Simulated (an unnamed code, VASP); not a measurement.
**Ba8Sn8F47 (V_F hop (2.7 A)): VASP beside the unnamed code**

Wanted: the spread between two codes on one cell, functional and k mesh. The unnamed-code run is a path of several images between two structures; VASP solves one of them, and the two are compared there.

Calculated with the unnamed code; plane waves, with VASP 6.6.1 beside it; PBEsol.

## Step 1: Starting point

The cell holds 63 atoms: 8 Ba, 8 Sn and 47 F. Its edges and angles: a = 9.874 Å, b = 9.874 Å, c = 9.874 Å, α = 97.5°, β = 97.5°, γ = 97.5°. It derives from BaSnF6 (BaSnF6 (R-3)). Nearest the centre at fractional (0.710, 0.606, 0.185): F53 at 1.06 Å, Sn15 at 1.64 Å, F57 at 2.19 Å, F54 at 2.48 Å, F45 at 2.68 Å, Ba7 at 2.72 Å, F55 at 3.13 Å, F44 at 3.18 Å. The cell carries charge +1.

## Step 2: unnamed code: path of images, PBEsol

The unnamed code runs on its default PAW (the set named soft_2) files.

A single point takes one fixed geometry, so differences don't come from the geometry; what else differs is listed under the comparison.

input.yaml

```yaml
crystal:
  lattice:
    - [7.42103056, 4.28453396, 4.90544126]
    - [-7.42103056, 4.28453396, 4.90544126]
    - [0.0, -8.56906801, 4.90544117]
  atoms:
    - { symbol: Ba, position: [0.00818319, 0.00778545, -0.00312591] }
    - { symbol: Sn, position: [0.25538053, 0.25307758, 0.25223222] }
    - { symbol: F, position: [0.13250236, 0.09013575, 0.28791369] }
    - { symbol: F, position: [0.2878086, 0.13217822, 0.08594715] }
    - { symbol: F, position: [0.41885257, 0.21551118, 0.37185805] }
    - { symbol: F, position: [0.22040957, 0.372178, 0.41816783] }
    - { symbol: F, position: [0.37977922, 0.41805347, 0.22059226] }
    - { symbol: F, position: [0.09161132, 0.28746199, 0.13040513] }
    - { symbol: Ba, position: [0.00637999, 0.00528981, 0.50556647] }
    - { symbol: Sn, position: [0.24862518, 0.2479564, 0.74727919] }
    - { symbol: F, position: [0.13017333, 0.08140765, 0.78025076] }
    - { symbol: F, position: [0.28361812, 0.13001628, 0.58164757] }
    - { symbol: F, position: [0.41474864, 0.21470894, 0.86599123] }
    - { symbol: F, position: [0.21494672, 0.36709702, 0.91289974] }
    - { symbol: F, position: [0.36817686, 0.41534087, 0.71577608] }
    - { symbol: F, position: [0.0836254, 0.28187444, 0.62771581] }
    - { symbol: Ba, position: [0.00290865, 0.49620308, -0.00178811] }
    - { symbol: Sn, position: [0.2520626, 0.74607004, 0.24983093] }
    - { symbol: F, position: [0.13034594, 0.5838698, 0.28741617] }
    - { symbol: F, position: [0.27972697, 0.62472101, 0.08208868] }
    - { symbol: F, position: [0.41975312, 0.70558248, 0.36445767] }
    - { symbol: F, position: [0.22197424, 0.86798452, 0.41619963] }
    - { symbol: F, position: [0.37258073, 0.9100453, 0.21340318] }
    - { symbol: F, position: [0.08313218, 0.78308734, 0.13533708] }
    - { symbol: Ba, position: [1.456e-05, 0.49870462, 0.49990138] }
    - { symbol: Sn, position: [0.24747243, 0.75154522, 0.74991574] }
    - { symbol: F, position: [0.12756487, 0.58533222, 0.7825418] }
    - { symbol: F, position: [0.28403302, 0.63181497, 0.58559889] }
    - { symbol: F, position: [0.41263942, 0.71742661, 0.87111321] }
    - { symbol: F, position: [0.21277793, 0.87057873, 0.91575155] }
    - { symbol: F, position: [0.36740563, 0.91761585, 0.71685448] }
    - { symbol: F, position: [0.08256783, 0.78561896, 0.62831434] }
    - { symbol: Ba, position: [0.49635012, 0.00415314, -0.00426371] }
    - { symbol: Sn, position: [0.7482115, 0.25288002, 0.24554561] }
    - { symbol: F, position: [0.63112761, 0.08495552, 0.27986956] }
    - { symbol: F, position: [0.78504156, 0.13237096, 0.08190397] }
    - { symbol: F, position: [0.90699322, 0.22135713, 0.37638613] }
    - { symbol: F, position: [0.70474612, 0.38831393, 0.39631384] }
    - { symbol: F, position: [0.87557224, 0.41330956, 0.2124112] }
    - { symbol: F, position: [0.58418109, 0.2862852, 0.12264544] }
    - { symbol: Ba, position: [0.49779655, -0.00062307, 0.50009635] }
    - { symbol: Sn, position: [0.75135121, 0.24749765, 0.74866906] }
    - { symbol: F, position: [0.63176623, 0.08374412, 0.78677226] }
    - { symbol: F, position: [0.78362206, 0.12263209, 0.5851984] }
    - { symbol: F, position: [0.91945502, 0.21774557, 0.86823463] }
    - { symbol: F, position: [0.71745737, 0.37127943, 0.91137013] }
    - { symbol: F, position: [0.86838561, 0.41132261, 0.70785807] }
    - { symbol: F, position: [0.58588183, 0.28059884, 0.62701509] }
    - { symbol: Ba, position: [0.49073925, 0.49369991, -0.01239856] }
    - { symbol: Sn, position: [0.76221422, 0.77004163, 0.23932017] }
    - { symbol: F, position: [0.76623393, 0.61233431, 0.10078867] }
    - { symbol: F, position: [0.90866623, 0.7148673, 0.36278496] }
    - { symbol: F, position: [0.71276818, 0.86264527, 0.40844397] }
    - { symbol: F, position: [0.87819859, 0.93285844, 0.21075167] }
    - { symbol: F, position: [0.57529901, 0.76018903, 0.14474492] }
    - { symbol: Ba, position: [0.49384057, 0.49715429, 0.51251108] }
    - { symbol: Sn, position: [0.74817374, 0.7500284, 0.7556791] }
    - { symbol: F, position: [0.62504896, 0.58319447, 0.78400724] }
    - { symbol: F, position: [0.78305727, 0.63369581, 0.58776559] }
    - { symbol: F, position: [0.90791249, 0.7101441, 0.87985059] }
    - { symbol: F, position: [0.70984422, 0.86070308, 0.92686889] }
    - { symbol: F, position: [0.87105202, 0.9159852, 0.72782824] }
    - { symbol: F, position: [0.58579491, 0.78833464, 0.63431218] }
total_charge: 1
basis:
  ecutwfc: 420
  xc_grid: 2
hamiltonian:
  xc: pbesol
kpoints:
  mp_grid: { grid: [1, 1, 1], shift: [0.25, 0.25, 0.25] }
scf:
  occupations: { method: fixed }
  max_iter: 150
output:
  forces: true
neb:
  images: 5
  f_tol: 0.04
  climbing: true
  initial_path: idpp
  max_iterations: 45
  order_check: false
  final_atoms:
    - { symbol: Ba, position: [0.00056352, -0.00053404, -0.00157552] }
    - { symbol: Sn, position: [0.25048098, 0.24689257, 0.25111309] }
    - { symbol: F, position: [0.12875906, 0.08206208, 0.28514006] }
    - { symbol: F, position: [0.28318617, 0.12693315, 0.08497073] }
    - { symbol: F, position: [0.41621462, 0.21200707, 0.37020819] }
    - { symbol: F, position: [0.21761634, 0.36702831, 0.4171312] }
    - { symbol: F, position: [0.37185298, 0.41190896, 0.21693307] }
    - { symbol: F, position: [0.0862388, 0.28352011, 0.13135599] }
    - { symbol: Ba, position: [0.00614369, 0.00582671, 0.50464132] }
    - { symbol: Sn, position: [0.24773241, 0.24798923, 0.74737543] }
    - { symbol: F, position: [0.12804781, 0.0830363, 0.78124033] }
    - { symbol: F, position: [0.28079277, 0.12942356, 0.5809225] }
    - { symbol: F, position: [0.41324159, 0.21402346, 0.86650384] }
    - { symbol: F, position: [0.21618709, 0.36749495, 0.91473536] }
    - { symbol: F, position: [0.36670822, 0.41399819, 0.71429371] }
    - { symbol: F, position: [0.0822754, 0.28313534, 0.62928924] }
    - { symbol: Ba, position: [0.01314252, 0.49349625, -0.00348075] }
    - { symbol: Sn, position: [0.25644031, 0.74767196, 0.24938331] }
    - { symbol: F, position: [0.13513045, 0.58550537, 0.2881296] }
    - { symbol: F, position: [0.2843898, 0.62423269, 0.08257475] }
    - { symbol: F, position: [0.42790171, 0.70945447, 0.35982684] }
    - { symbol: F, position: [0.22891087, 0.87072802, 0.41530939] }
    - { symbol: F, position: [0.38059038, 0.90725132, 0.20921823] }
    - { symbol: F, position: [0.0884377, 0.7825582, 0.13316105] }
    - { symbol: Ba, position: [0.00079693, 0.49756765, 0.49891811] }
    - { symbol: Sn, position: [0.2496948, 0.7509437, 0.74688335] }
    - { symbol: F, position: [0.12792679, 0.58549673, 0.77990435] }
    - { symbol: F, position: [0.28789774, 0.63135957, 0.5832011] }
    - { symbol: F, position: [0.41224528, 0.71713253, 0.87094047] }
    - { symbol: F, position: [0.20874013, 0.86813545, 0.91055408] }
    - { symbol: F, position: [0.36941837, 0.91897646, 0.71714823] }
    - { symbol: F, position: [0.08631133, 0.783298, 0.62199764] }
    - { symbol: Ba, position: [0.49896428, 0.00247409, -0.00443947] }
    - { symbol: Sn, position: [0.75069248, 0.25172411, 0.24549978] }
    - { symbol: F, position: [0.63613326, 0.08282147, 0.28256667] }
    - { symbol: F, position: [0.78822588, 0.12996934, 0.0833362] }
    - { symbol: F, position: [0.91701991, 0.22169113, 0.36746605] }
    - { symbol: F, position: [0.71427034, 0.37212074, 0.40956118] }
    - { symbol: F, position: [0.86515779, 0.41952205, 0.20497247] }
    - { symbol: F, position: [0.5829645, 0.27948014, 0.12413435] }
    - { symbol: Ba, position: [0.49768023, 0.00784559, 0.50732815] }
    - { symbol: Sn, position: [0.75311379, 0.25510007, 0.75258926] }
    - { symbol: F, position: [0.63110787, 0.09145773, 0.78695076] }
    - { symbol: F, position: [0.78885342, 0.13211532, 0.58974663] }
    - { symbol: F, position: [0.91889934, 0.22009498, 0.87184774] }
    - { symbol: F, position: [0.72125209, 0.37955616, 0.9174611] }
    - { symbol: F, position: [0.87288422, 0.41853838, 0.71515795] }
    - { symbol: F, position: [0.58698212, 0.28758434, 0.63151732] }
    - { symbol: Ba, position: [0.4881809, 0.49001525, -0.00677599] }
    - { symbol: Sn, position: [0.73985287, 0.76155867, 0.2697715] }
    - { symbol: F, position: [0.64510362, 0.57486293, 0.26065053] }
    - { symbol: F, position: [0.90902211, 0.7124861, 0.36273927] }
    - { symbol: F, position: [0.71123593, 0.87785985, 0.43238431] }
    - { symbol: F, position: [0.8631483, 0.90815512, 0.21453588] }
    - { symbol: F, position: [0.60193733, 0.76471331, 0.11135907] }
    - { symbol: Ba, position: [0.49657113, 0.4958577, 0.50344292] }
    - { symbol: Sn, position: [0.74599256, 0.74768801, 0.75259408] }
    - { symbol: F, position: [0.62296529, 0.58376817, 0.78596911] }
    - { symbol: F, position: [0.78050031, 0.63048338, 0.58477079] }
    - { symbol: F, position: [0.89661438, 0.70420132, 0.88816101] }
    - { symbol: F, position: [0.71276534, 0.87518855, 0.91284383] }
    - { symbol: F, position: [0.87704042, 0.9062934, 0.72102812] }
    - { symbol: F, position: [0.58256318, 0.78441094, 0.63169033] }
```

Run with:

```sh
dft run input.yaml --threads 8 --pin off --max-ram 26378MiB --backend cpu --events-out ev --progress --plain --runs-dir out
```

Numbers of over 12 decimals in the logs are rounded to 6 here.

Output:

```text
Warning: neb: disabling space-group detection — the band's intermediate images generally break the endpoint symmetry, so the full k-mesh is solved, and no spatial operation symmetrises the density, except that a semilocal band can use its path's symmetry ahead of convergence
Engine: dft, aarch64-unknown-linux-gnu
Pseudopotentials: kind: paw
Pseudopotential: Ba, paw, valence charge 10, recommended cutoff 420 eV (normal), Ba.paw
Pseudopotential: Sn, paw, valence charge 14, recommended cutoff 420 eV (normal), Sn.paw
Pseudopotential: F, paw, valence charge 7, recommended cutoff 420 eV (normal), F.paw
Functional definition: PBEsol
  exchange = pbesol_x
  correlation = pbesol_c
parallel-image band execution: 5 concurrent image workers
NEB image 0
Crystal: 63 atoms, lattice volume = 935.830 Å³
Basis set: ecut = 420 eV, 18341 PW (Γ), exchange–correlation on 144×144×144 points (8 copies of the dense FFT grid, shifted against one another)
Bands: 323, of which v1, the nominal top of the filled ones, is band 260 counted from 1 (259 counted from 0)
Symmetry: 1 space group operations
k-points: 1
Non-local potential: Ba, projectors of the file, l = 0: 3, l = 1: 2, l = 2: 2, l = 3: 2
Non-local potential: Sn, projectors of the file, l = 0: 2, l = 1: 2, l = 2: 2, l = 3: 2
Non-local potential: F, projectors of the file, l = 0: 2, l = 1: 2, l = 2: 1
PAW form: soft (Blöchl's): semilocal exchange-correlation on the pseudo side does not see the compensation charge
PAW frozen core: Ba, regenerated for the run's functional, and the local potential with it (the file was generated under x = pbe(κ = 0.804, μ = 0.219515), c = pbe(β = 0.066725))
PAW frozen core: Sn, regenerated for the run's functional, and the local potential with it (the file was generated under x = pbe(κ = 0.804, μ = 0.219515), c = pbe(β = 0.066725))
PAW frozen core: F, regenerated for the run's functional, and the local potential with it (the file was generated under x = pbe(κ = 0.804, μ = 0.219515), c = pbe(β = 0.066725))
PAW one-centre angular grid: Ba, 194 points (default); XC on 64 Gauss nodes
PAW one-centre angular grid: Sn, 590 points (default); XC on 64 Gauss nodes
PAW one-centre angular grid: F, 110 points (default); XC on 64 Gauss nodes
Initial density: superposition of atomic densities (neutral atoms scaled as one to the charged cell's electrons: chi_scale 0, normalization atom), corrected by the library's trained network
Initial wavefunctions: pseudopotential atomic-orbital guess
Functional: x = pbesol(κ = 0.804, μ = 0.123457), c = pbesol(β = 0.046)
SCF iter   1: F=—  HF=-132189.149815 eV  |F-HF|=—  |Δ(HF+E_count)|=         —  Δρ=9.49e-3  dr2=6.20e-1  ethr=1.77e-3  ⟨swp⟩=4.0  Hψ=1146  notcnv=0  defer=56
preconditioner: auto → Resta (q_TF=auto, 2.474 Å⁻¹)  ε∞=3.3  [insulator: Δε(μ)=4.728 eV  Ē_g=18.422 eV  n_scr=224 (ndim 8)  ℏωp=27.7 eV  f_vac=0.073  ε∞_Penn≈3.3]
SCF iter   2: F=—  HF=-132188.985027 eV  |F-HF|=—  |Δ(HF+E_count)|=   1.65e-1  Δρ=1.92e-3  dr2=2.51e-2  ethr=1.19e-4  ⟨swp⟩=3.0  Hψ=483  notcnv=0  defer=61
SCF iter   3: F=—  HF=-132188.979025 eV  |F-HF|=—  |Δ(HF+E_count)|=   6.00e-3  Δρ=6.83e-4  dr2=8.18e-3  ethr=4.83e-6  ⟨swp⟩=2.0  Hψ=412  notcnv=0  defer=61
SCF iter   4: F=—  HF=-132188.977428 eV  |F-HF|=—  |Δ(HF+E_count)|=   1.60e-3  Δρ=2.84e-4  dr2=1.16e-3  ethr=1.57e-6  ⟨swp⟩=3.0  Hψ=471  notcnv=0  defer=61
SCF iter   5: F=—  HF=-132188.977375 eV  |F-HF|=—  |Δ(HF+E_count)|=   5.32e-5  Δρ=1.72e-4  dr2=2.12e-4  ethr=2.23e-7  ⟨swp⟩=2.0  Hψ=522  notcnv=0  defer=56
SCF iter   6: F=—  HF=-132188.977316 eV  |F-HF|=—  |Δ(HF+E_count)|=   5.87e-5  Δρ=2.90e-5  dr2=9.41e-6  ethr=4.07e-8  ⟨swp⟩=2.0  Hψ=522  notcnv=0  defer=55
SCF iter   7: F=—  HF=-132188.977759 eV  |F-HF|=—  |Δ(HF+E_count)|=   4.43e-4  Δρ=1.46e-5  dr2=1.88e-6  ethr=1.81e-9  ⟨swp⟩=2.0  Hψ=575  notcnv=0  defer=55
SCF iter   8: F=—  HF=-132188.977761 eV  |F-HF|=—  |Δ(HF+E_count)|=   2.23e-6  Δρ=9.07e-6  dr2=5.27e-7  ethr=3.62e-10  ⟨swp⟩=3.0  Hψ=525  notcnv=0  defer=55
SCF iter   9: F=-132188.977762 eV  HF=-132188.977761 eV  |F-HF|=9.07e-8  |Δ(HF+E_count)|=   3.17e-7  Δρ=2.11e-6  dr2=5.43e-8  ethr=1.92e-11  ⟨swp⟩=4.0  Hψ=1359  notcnv=0
SCF 1 converged in 9 iterations: F = -132188.977762 eV  dr2 = 5.43e-8
  greatest PAW one-centre occupation: 0.998 electrons in one spin orbital (limit 2), on the Sn atom at site 9 (counted from 0), in its partial waves of l = 2
NSCF: frozen V_eff on 1 k-points
NEB image 6
SCF iter   1: F=—  HF=-132189.149806 eV  |F-HF|=—  |Δ(HF+E_count)|=         —  Δρ=9.49e-3  dr2=6.20e-1  ethr=1.77e-3  ⟨swp⟩=4.0  Hψ=1146  notcnv=0  defer=57
preconditioner: auto → Resta (q_TF=auto, 2.474 Å⁻¹)  ε∞=3.3  [insulator: Δε(μ)=4.727 eV  Ē_g=18.421 eV  n_scr=224 (ndim 8)  ℏωp=27.7 eV  f_vac=0.073  ε∞_Penn≈3.3]
[...]
this run last wrote the band of iteration 6 to <dir>; this run last wrote the band within `neb.f_tol` of iteration 5 to <dir>
--- NEB band (7 images, 6 band iterations, 232 SCF iterations) ---
  forward barrier  = 0.058930 eV
  backward barrier = 0.059148 eV
  climbing image's point = of an order that was not read
  energies are F+E_penalty+E_count in eV, relative to image 0
  image     s (Å)  Δ vs image 0  max|band force component| (eV/Å)
      0    0.0000      0.000000                                 —
      1    0.4180      0.015450                          2.048e-2
      2    0.8361      0.046354                          3.426e-2
  *   3    1.2509      0.058930                          3.009e-2
      4    1.6861      0.043869                          2.934e-2
      5    2.1126      0.015249                          1.877e-2
      6    2.5390     -0.000218                                 —
  climbing-image geometry (image 3):
  cell:  # Å, volume = 935.8304 Å³
    - [7.42103056, 4.28453396, 4.90544126]
    - [-7.42103056, 4.28453396, 4.90544126]
    - [0.0, -8.56906801, 4.90544117]
  atoms:
    - { symbol: Ba, position: [0.00496273, 0.00313985, -0.0026622] }
    - { symbol: Sn, position: [0.254568, 0.249025, 0.251613] }
    - { symbol: F, position: [0.131822, 0.085542, 0.286746] }
    - { symbol: F, position: [0.287867, 0.129217, 0.085481] }
    - { symbol: F, position: [0.418680, 0.214278, 0.372576] }
    - { symbol: F, position: [0.219140, 0.369167, 0.416605] }
    - { symbol: F, position: [0.377838, 0.414219, 0.218966] }
    - { symbol: F, position: [0.091836, 0.283303, 0.128678] }
    - { symbol: Ba, position: [0.00662586, 0.00458411, 0.505062] }
    - { symbol: Sn, position: [0.247033, 0.247036, 0.746232] }
    - { symbol: F, position: [0.128649, 0.081152, 0.779998] }
    - { symbol: F, position: [0.281339, 0.128925, 0.580337] }
    - { symbol: F, position: [0.413325, 0.214993, 0.865053] }
    - { symbol: F, position: [0.214000, 0.366491, 0.912457] }
    - { symbol: F, position: [0.365584, 0.413839, 0.712932] }
    - { symbol: F, position: [0.082385, 0.282268, 0.627689] }
    - { symbol: Ba, position: [0.00973247, 0.492770, -0.00274734] }
    - { symbol: Sn, position: [0.254486, 0.746605, 0.250128] }
    - { symbol: F, position: [0.132716, 0.584880, 0.288632] }
    - { symbol: F, position: [0.281781, 0.624493, 0.082138] }
    - { symbol: F, position: [0.426266, 0.703336, 0.356727] }
    - { symbol: F, position: [0.227204, 0.866258, 0.418802] }
    - { symbol: F, position: [0.372608, 0.911963, 0.214680] }
    - { symbol: F, position: [0.085369, 0.781607, 0.134853] }
    - { symbol: Ba, position: [-0.000285774, 0.498751, 0.498231] }
    - { symbol: Sn, position: [0.248694, 0.751126, 0.748525] }
    - { symbol: F, position: [0.127875, 0.585154, 0.781254] }
    - { symbol: F, position: [0.285887, 0.631951, 0.583841] }
    - { symbol: F, position: [0.412322, 0.716002, 0.870305] }
    - { symbol: F, position: [0.210714, 0.868595, 0.913661] }
    - { symbol: F, position: [0.368286, 0.918460, 0.717578] }
    - { symbol: F, position: [0.083993, 0.783977, 0.626322] }
    - { symbol: Ba, position: [0.498552, 0.00375242, -0.00273112] }
    - { symbol: Sn, position: [0.750958, 0.252597, 0.244686] }
[...]
- { symbol: Ba, position: [0.497230, 0.00431524, 0.505005] }
    - { symbol: Sn, position: [0.752910, 0.251298, 0.751397] }
[...]
- { symbol: Ba, position: [0.485796, 0.490915, -0.012165] }
    - { symbol: Sn, position: [0.748413, 0.773051, 0.254964] }
[...]
- { symbol: F, position: [0.871175, 0.922569, 0.207899] }
    - { symbol: F, position: [0.584137, 0.789485, 0.131405] }
    - { symbol: Ba, position: [0.493513, 0.495227, 0.509725] }
    - { symbol: Sn, position: [0.746320, 0.747229, 0.753750] }
    - { symbol: F, position: [0.622649, 0.581930, 0.784518] }
    - { symbol: F, position: [0.780673, 0.630494, 0.585808] }
    - { symbol: F, position: [0.898588, 0.702869, 0.886185] }
    - { symbol: F, position: [0.711049, 0.866444, 0.919321] }
    - { symbol: F, position: [0.874511, 0.908797, 0.724740] }
    - { symbol: F, position: [0.583044, 0.785044, 0.633383] }
```

Elapsed: 6.3 min, on 8 threads of Arm Neoverse V1, shared host; peak memory 7.7 GiB.

[end of part 1 of 2]

[Lines on the potential files, build, host, timing and source positions are cut from VASP's logs without a mark.]

[Logs are printed without paths, hosts, clocks, repeated set-up lines and the standing remarks that a program may print on its own settings, such as how far it seeks lower states.]

[Hosts, paths, dates, database ids (printed as entryN), source tags and the programs' standing remarks are cut or masked in the printed files.]

[VASP runs that did not converge can be left out without a line of their own.]
